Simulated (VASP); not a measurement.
# BaAl15O24 (a cell with a defect) in VASP: single point with PBE

Aim: the single point of BaAl15O24 (a cell with a defect) with PBE.

All numbers are computed with VASP 6.6.1; they aren't measurements. Logs are shortened: lines on timing, memory, paths and dates and some standing lists are left out, and cuts for length are marked.

## (1) The crystal as given

The cell holds a defect, 40 atoms: a = 6.953 Å, b = 8.667 Å, c = 8.588 Å, α = 47.52°, β = 66.83°, γ = 65.64°.

## (2) Single point, PBE

Contents of INCAR:

```
SYSTEM = BaAl15O24
  ALGO = Fast
  EDIFF = 1E-7
  ENCUT = 520
  GGA = PE
  ISIF = 2
  ISMEAR = -1
  LASPH = .TRUE.
  LCHARG = .FALSE.
  LREAL = Auto
  LWAVE = .FALSE.
  NBANDS = 126
  NELECT = 200.0
  NELM = 100
  PREC = Accurate
  SIGMA = 0.01
```

Contents of KPOINTS:

```
k-points
0
G
  3 3 3
  0 0 0
```

Contents of POSCAR:

```
BaAl15O24
1.0
    0.0000000000      4.8469330000      4.9854040000
    7.0899410000      0.0000000000      4.9854040000
    7.0899410000      4.8469330000      0.0000000000
Ba Al O
1 15 24
Direct
    0.9461355000      0.0843785000      0.3060165000
    0.4461355000      0.5843785000      0.8060165000
    0.0560165000      0.4134695000      0.1961355000
    0.5560165000      0.9134695000      0.6961355000
    0.3343785000      0.1961355000      0.9134695000
    0.8343785000      0.6961355000      0.4134695000
    0.1634695000      0.8060165000      0.0843785000
    0.6634695000      0.3060165000      0.5843785000
    0.5538645000      0.4156215000      0.1939835000
    0.0538645000      0.9156215000      0.6939835000
    0.4439835000      0.0865305000      0.3038645000
    0.9439835000      0.5865305000      0.8038645000
    0.1656215000      0.3038645000      0.5865305000
    0.6656215000      0.8038645000      0.0865305000
    0.3365305000      0.6939835000      0.4156215000
    0.8365305000      0.1939835000      0.9156215000
    0.7774975000      0.3244785000      0.3295235000
    0.2774975000      0.8244785000      0.8295235000
    0.0795235000      0.3185005000      0.0274975000
    0.5795235000      0.8185005000      0.5274975000
    0.0744785000      0.5274975000      0.3185005000
    0.5744785000      0.0274975000      0.8185005000
    0.5685005000      0.3295235000      0.8244785000
    0.0685005000      0.8295235000      0.3244785000
    0.7225025000      0.1755215000      0.1704765000
    0.2225025000      0.6755215000      0.6704765000
    0.4204765000      0.1814995000      0.4725025000
    0.9204765000      0.6814995000      0.9725025000
    0.4255215000      0.9725025000      0.1814995000
    0.9255215000      0.4725025000      0.6814995000
    0.9314995000      0.1704765000      0.6755215000
    0.4314995000      0.6704765000      0.1755215000
    0.1497020000      0.1002980000      0.8997020000
    0.6497020000      0.6002980000      0.3997020000
    0.3502980000      0.3997020000      0.1002980000
    0.8502980000      0.8997020000      0.6002980000
    0.8502980000      0.8997020000      0.1002980000
    0.3502980000      0.3997020000      0.6002980000
    0.1497020000      0.1002980000      0.3997020000
    0.6497020000      0.6002980000      0.8997020000
```

Potentials or basis: VASP PAW PBE potentials, release 64 (Ba_sv, Al, O).

Launch:

```sh
$ cat potpaw_PBE.64/Ba_sv/POTCAR potpaw_PBE.64/Al/POTCAR potpaw_PBE.64/O/POTCAR > POTCAR
$ mpirun -np 1 vasp_std > vasp.out
```

OUTCAR:

```text
SYSTEM = BaAl15O24
   EDIFF = 1E-7
   ENCUT = 520
   GGA = PE
   ISIF = 2
   ISMEAR = -1
   LASPH = .TRUE.
   LREAL = Auto
   NELECT = 200.0
   NELM = 100
   PREC = Accurate

 ion  position               nearest neighbor table
   1  0.946  0.084  0.306-  36 1.87  25 1.89  24 1.93  39 1.97  19 1.99  17 2.03   3 2.68  10 2.88
                             9 2.91  29 3.02  33 3.13  16 3.14  15 3.14   5 3.19   6 3.19  26 3.19
   2  0.446  0.584  0.806-  35 1.87  26 1.89  23 1.93  40 1.97  20 1.99  18 2.03   4 2.68   9 2.88
                            10 2.91  15 3.14  16 3.14   6 3.19   5 3.19   3 3.20
   3  0.056  0.413  0.196-  35 1.87  28 1.89  21 1.93  39 1.97  17 1.99  19 2.03   1 2.68  11 2.88
                            12 2.91  14 3.14  13 3.14   7 3.19   8 3.19   2 3.20
   4  0.556  0.913  0.696-  36 1.87  27 1.89  22 1.93  40 1.97  18 1.99  20 2.03   2 2.68  12 2.88
                            11 2.91  13 3.14  14 3.14   8 3.19   7 3.19   1 3.20
   5  0.334  0.196  0.913-  33 1.87  29 1.89  19 1.93  38 1.97  23 1.99  22 2.03   8 2.68  13 2.88
                            14 2.91  12 3.14  11 3.14   1 3.19   2 3.19   7 3.20
   6  0.834  0.696  0.413-  34 1.87  30 1.89  20 1.93  37 1.97  24 1.99  21 2.03   7 2.68  14 2.88
                            13 2.91  11 3.14  12 3.14   2 3.19   1 3.19   8 3.20
   7  0.163  0.806  0.084-  33 1.87  32 1.89  18 1.93  37 1.97  21 1.99  24 2.03   6 2.68  16 2.88
                            15 2.91  10 3.14   9 3.14   3 3.19   4 3.19   5 3.20   1 3.56
   8  0.663  0.306  0.584-  34 1.87  31 1.89  17 1.93  38 1.97  22 1.99  23 2.03   5 2.68  15 2.88
                            16 2.91   9 3.14  10 3.14   4 3.19   3 3.19   6 3.20   1 3.56
   9  0.554  0.416  0.194-  40 1.87  17 1.89  32 1.93  35 1.97  27 1.99  25 2.03  11 2.68   2 2.88
                             1 2.91   8 3.14   7 3.14  13 3.19  14 3.19  12 3.20
  10  0.054  0.916  0.694-  39 1.87  18 1.89  31 1.93  36 1.97  28 1.99  26 2.03  12 2.68   1 2.88
                             2 2.91   7 3.14   8 3.14  14 3.19  13 3.19  11 3.20
  11  0.444  0.087  0.304-  39 1.87  20 1.89  29 1.93  35 1.97  25 1.99  27 2.03   9 2.68   3 2.88
                             4 2.91   6 3.14   5 3.14  15 3.19  16 3.19  10 3.20   1 3.46   1 3.49
  12  0.944  0.587  0.804-  40 1.87  19 1.89  30 1.93  36 1.97  26 1.99  28 2.03  10 2.68   4 2.88
                             3 2.91   5 3.14   6 3.14  16 3.19  15 3.19   9 3.20   1 3.46   1 3.49
  13  0.166  0.304  0.587-  38 1.87  21 1.89  27 1.93  33 1.97  31 1.99  30 2.03  16 2.68   5 2.88
                             6 2.91   4 3.14   3 3.14   9 3.19  10 3.19  15 3.20
  14  0.666  0.804  0.087-  37 1.87  22 1.89  28 1.93  34 1.97  32 1.99  29 2.03  15 2.68   6 2.88
                             5 2.91   3 3.14   4 3.14  10 3.19   9 3.19  16 3.20
  15  0.337  0.694  0.416-  38 1.87  24 1.89  26 1.93  34 1.97  29 1.99  32 2.03  14 2.68   8 2.88
                             7 2.91   2 3.14   1 3.14  11 3.19  12 3.19  13 3.20
  16  0.837  0.194  0.916-  37 1.87  23 1.89  25 1.93  33 1.97  30 1.99  31 2.03  13 2.68   7 2.88
                             8 2.91   1 3.14   2 3.14  12 3.19  11 3.19  14 3.20
  17  0.777  0.324  0.330-   9 1.89   8 1.93   3 1.99   1 2.03
[... 9 lines left out ...]
  27  0.420  0.181  0.473-   4 1.89  13 1.93   9 1.99  11 2.03   1 3.33
  28  0.920  0.681  0.973-   3 1.89  14 1.93  10 1.99  12 2.03
[... 237 lines left out ...]
  Fermi-wavevector in a.u.,A,eV,Ry     =   1.368164  2.585455 25.468375  1.871873
  Thomas-Fermi vector in A             =   2.494152
   LORBIT       =      0    0 simple, 1 ext, 2 COOP (PROOUT), +10 PAW based schemes
   GGA     = PE    functional components
   LHFCALC =     F    Hartree Fock is set to
   AEXX    =    0.0000 exact exchange contribution
   IVDW    =     0    specifies the selected vdW correction
   LEPSILON=     F    determine dielectric tensor
   LRPA    =     F    only Hartree local field effects (RPA)
 non-spin polarized calculation
 RMM-DIIS sequential band-by-band and
  energy-cutoff  :      520.00
  volume of cell :      342.64
 maximum number of plane-waves:      9246
 NGX is ok and might be reduce to    54
   NGX = 25   NGY = 33   NGZ = 31

 number of electron     200.0000000 magnetization

 Free energy of the ion-electron system (eV)
  ---------------------------------------------------
  ext. energy  EPLUGINS =         0.00000000
  ---------------------------------------------------
  free energy    TOTEN  =      -259.28974283 eV

  energy without entropy =     -259.28974283  energy(sigma->0) =     -259.28974283

 E-fermi :  11.2866     XC(G=0): -11.8980

 val. band max:       11.0048617366   @ k =  -0.3333   0.3333   0.3333
 cond. band min:      11.7539986160   @ k =   0.0000   0.0000   0.0000
 fundamental gap:      0.7491368793
 Fermi energy:        11.2865561682

 k-point     1 :       0.0000    0.0000    0.0000
  band No.  band energies     occupation
      1     -17.0676      2.00000
      2     -12.7636      2.00000
      3     -11.9593      2.00000
      4     -11.8296      2.00000
      5     -11.7555      2.00000
      6     -11.5459      2.00000
[... 1599 lines left out ...]
    111      15.5533      0.00000
    112      15.7077      0.00000
 [bands above 112 left out]

------------------------ aborting loop because EDIFF is reached ----------------------------------------

  FORCE on cell =-STRESS in cart. coord.  units (eV):
  Direction    XX          YY          ZZ          XY          YZ          ZX
  --------------------------------------------------------------------------------------
  -------------------------------------------------------------------------------------
  Total       78.8236388     85.1981717     81.5116292      5.4867273     -7.6433719     11.2727487
  in kB      368.5760158    398.3830629    381.1449458     25.6557057    -35.7400851     52.7108983
  external PRESSURE =     382.7013415 kB  Pullay stress =       0.0000000 kB

 VOLUME and BASIS-vectors are now :
 -----------------------------------------------------------------------------
  energy-cutoff  :      520.00
  volume of cell :      342.64
      direct lattice vectors                 reciprocal lattice vectors
     0.000000000  4.846933000  4.985404000    -0.070522449  0.103158018  0.100292775
     7.089941000  0.000000000  4.985404000     0.070522449 -0.103158018  0.100292775
     7.089941000  4.846933000  0.000000000     0.070522449  0.103158018 -0.100292775

 POSITION                                       TOTAL-FORCE (eV/Angst)
 -----------------------------------------------------------------------------------
      2.76788      6.06910      5.13753        -9.614026     -0.464740      2.335578
      9.85782      6.06910      5.13753        -0.043685      0.152939     -0.341618
      4.32206      1.22216      2.34058         0.153086      0.114725      0.535772
     11.41200      6.06910      7.32598        -0.078027      0.364796      0.089202
      7.86703      6.04824      2.64483         0.582005     -0.316983      0.175995
      7.86703      6.04824      7.63023        -0.237281      0.373171      0.447092
[... 32 lines left out ...]
      3.54497      2.66292      1.24635         6.672102     10.183022      8.344134
     10.63491      7.50986      6.23175        -0.041541     -0.133452     -0.341377
 -----------------------------------------------------------------------------------
    total drift:                                0.002425      0.000162      0.000836

  FREE ENERGIE OF THE ION-ELECTRON SYSTEM (eV)
  ---------------------------------------------------
  free  energy   TOTEN  =      -259.2897428291 eV

  energy  without entropy=     -259.2897428291  energy(sigma->0) =     -259.28974283
```

OSZICAR:

```text
N       E                     dE             d eps       ncg     rms          rms(c)
DAV:   1     0.117194981072E+04    0.11719E+04   -0.10765E+05  3528   0.153E+03
DAV:   2    -0.218867768893E+03   -0.13908E+04   -0.13554E+04  4292   0.331E+02
[... 10 lines left out ...]
RMM:  13    -0.259289731749E+03   -0.13565E-04   -0.13327E-03  4451   0.772E-02    0.401E-02
RMM:  14    -0.259289740289E+03   -0.85398E-05   -0.27294E-04  4607   0.382E-02    0.131E-02
RMM:  15    -0.259289743748E+03   -0.34589E-05   -0.62194E-05  5150   0.161E-02    0.925E-03
RMM:  16    -0.259289742974E+03    0.77344E-06   -0.18738E-05  4361   0.100E-02    0.491E-03
RMM:  17    -0.259289742720E+03    0.25373E-06   -0.38308E-06  4355   0.488E-03    0.194E-03
RMM:  18    -0.259289742844E+03   -0.12322E-06   -0.12577E-06  4356   0.255E-03    0.159E-03
RMM:  19    -0.259289742829E+03    0.14483E-07   -0.20221E-07  2968   0.996E-04
   1 F= -.25928974E+03 E0= -.25928974E+03  d E =-.991752E-13
```

stdout:

```text
POSCAR found type information on POSCAR BaAlO
 POSCAR found :  3 types and      40 ions
 scaLAPACK will be used
 LDA part: xc-table for (Slater+PW92), standard interpolation
 POSCAR, INCAR and KPOINTS ok, starting setup
 FFT: planning ... GRIDC
 FFT: planning ... GRID_SOFT
 FFT: planning ... GRID
 WAVECAR not read
 entering main loop
 the old and the new charge density differ
 old charge density:   199.00000 new  200.00000
    0.753E+01
```

Run time: 18 min. Hardware: 1 thread of AMD EPYC 9R45 (Zen 5), shared host; peak memory 0.7 GiB.

What came out:

```
Free energy            : -259.2897 eV
Largest force          : 19.480 eV/Å
Band gap on the k mesh : 0.75 eV, indirect (least direct gap 0.76 eV)
```

Forces in eV/Å, atoms in the order of the input:
```
Ba   -9.614  -0.465   2.336
Al   -0.044   0.153  -0.342
Al    0.153   0.115   0.536
Al   -0.078   0.365   0.089
Al    0.582  -0.317   0.176
Al   -0.237   0.373   0.447
Al    0.483   0.500  -0.373
Al   -0.142  -0.418   0.164
Al    0.108  -0.184  -0.069
Al   -0.084   0.224   0.054
Al    0.236  -0.356   0.191
Al    0.176   0.377   0.201
Al   -0.062  -0.181   0.206
Al   -0.191   0.109  -0.139
Al   -0.134  -0.433  -0.436
Al    0.545  -0.160  -0.261
O    11.767  -4.187   1.587
O     0.103   0.069   0.016
O    -1.549  -4.877  13.355
O    -0.041   0.185  -0.031
O    -0.383  -0.042  -0.369
O     0.232  -0.024  -0.013
O    -0.369  -0.253   0.150
O   -14.652   5.989  -6.745
O    -2.712 -17.336  -6.066
O     0.018  -0.153   0.689
O     0.309   0.464   0.289
O     0.517   0.317  -0.010
O    -0.279   0.032  -0.076
O    -0.117  -0.040  -0.216
O     0.167   0.049  -0.089
O    -0.256  -0.036   0.309
O    -0.188  -0.087   0.006
O     0.475  -0.012   0.227
O     0.403  -0.472   0.150
O     8.503  10.717 -13.868
O    -0.144  -0.194  -0.001
O    -0.133   0.138  -0.074
O     6.672  10.183   8.344
O    -0.042  -0.133  -0.341
```

Levels at points of the mesh, in eV from the valence-band top:
```tsv
k point	band 96	band 97	band 98	band 99	band 100	band 101	band 102	band 103	band 104	band 105
(0.00, 0.00, 0.00)	-4.90	-3.77	-1.23	-0.37	-0.01	0.75	3.51	3.70	3.76	3.84
```

Caveat: the cell carries a net charge on a neutralising background, which shifts energy and pressure; the cell is charged against a uniform background, so pressure and absolute levels hang on convention; the pressure on the cell as given is tens of GPa; spin-orbit coupling is left out, which moves the levels of the heavy elements. Expect the measured gap to be larger: semilocal functionals such as PBE lack the derivative discontinuity.
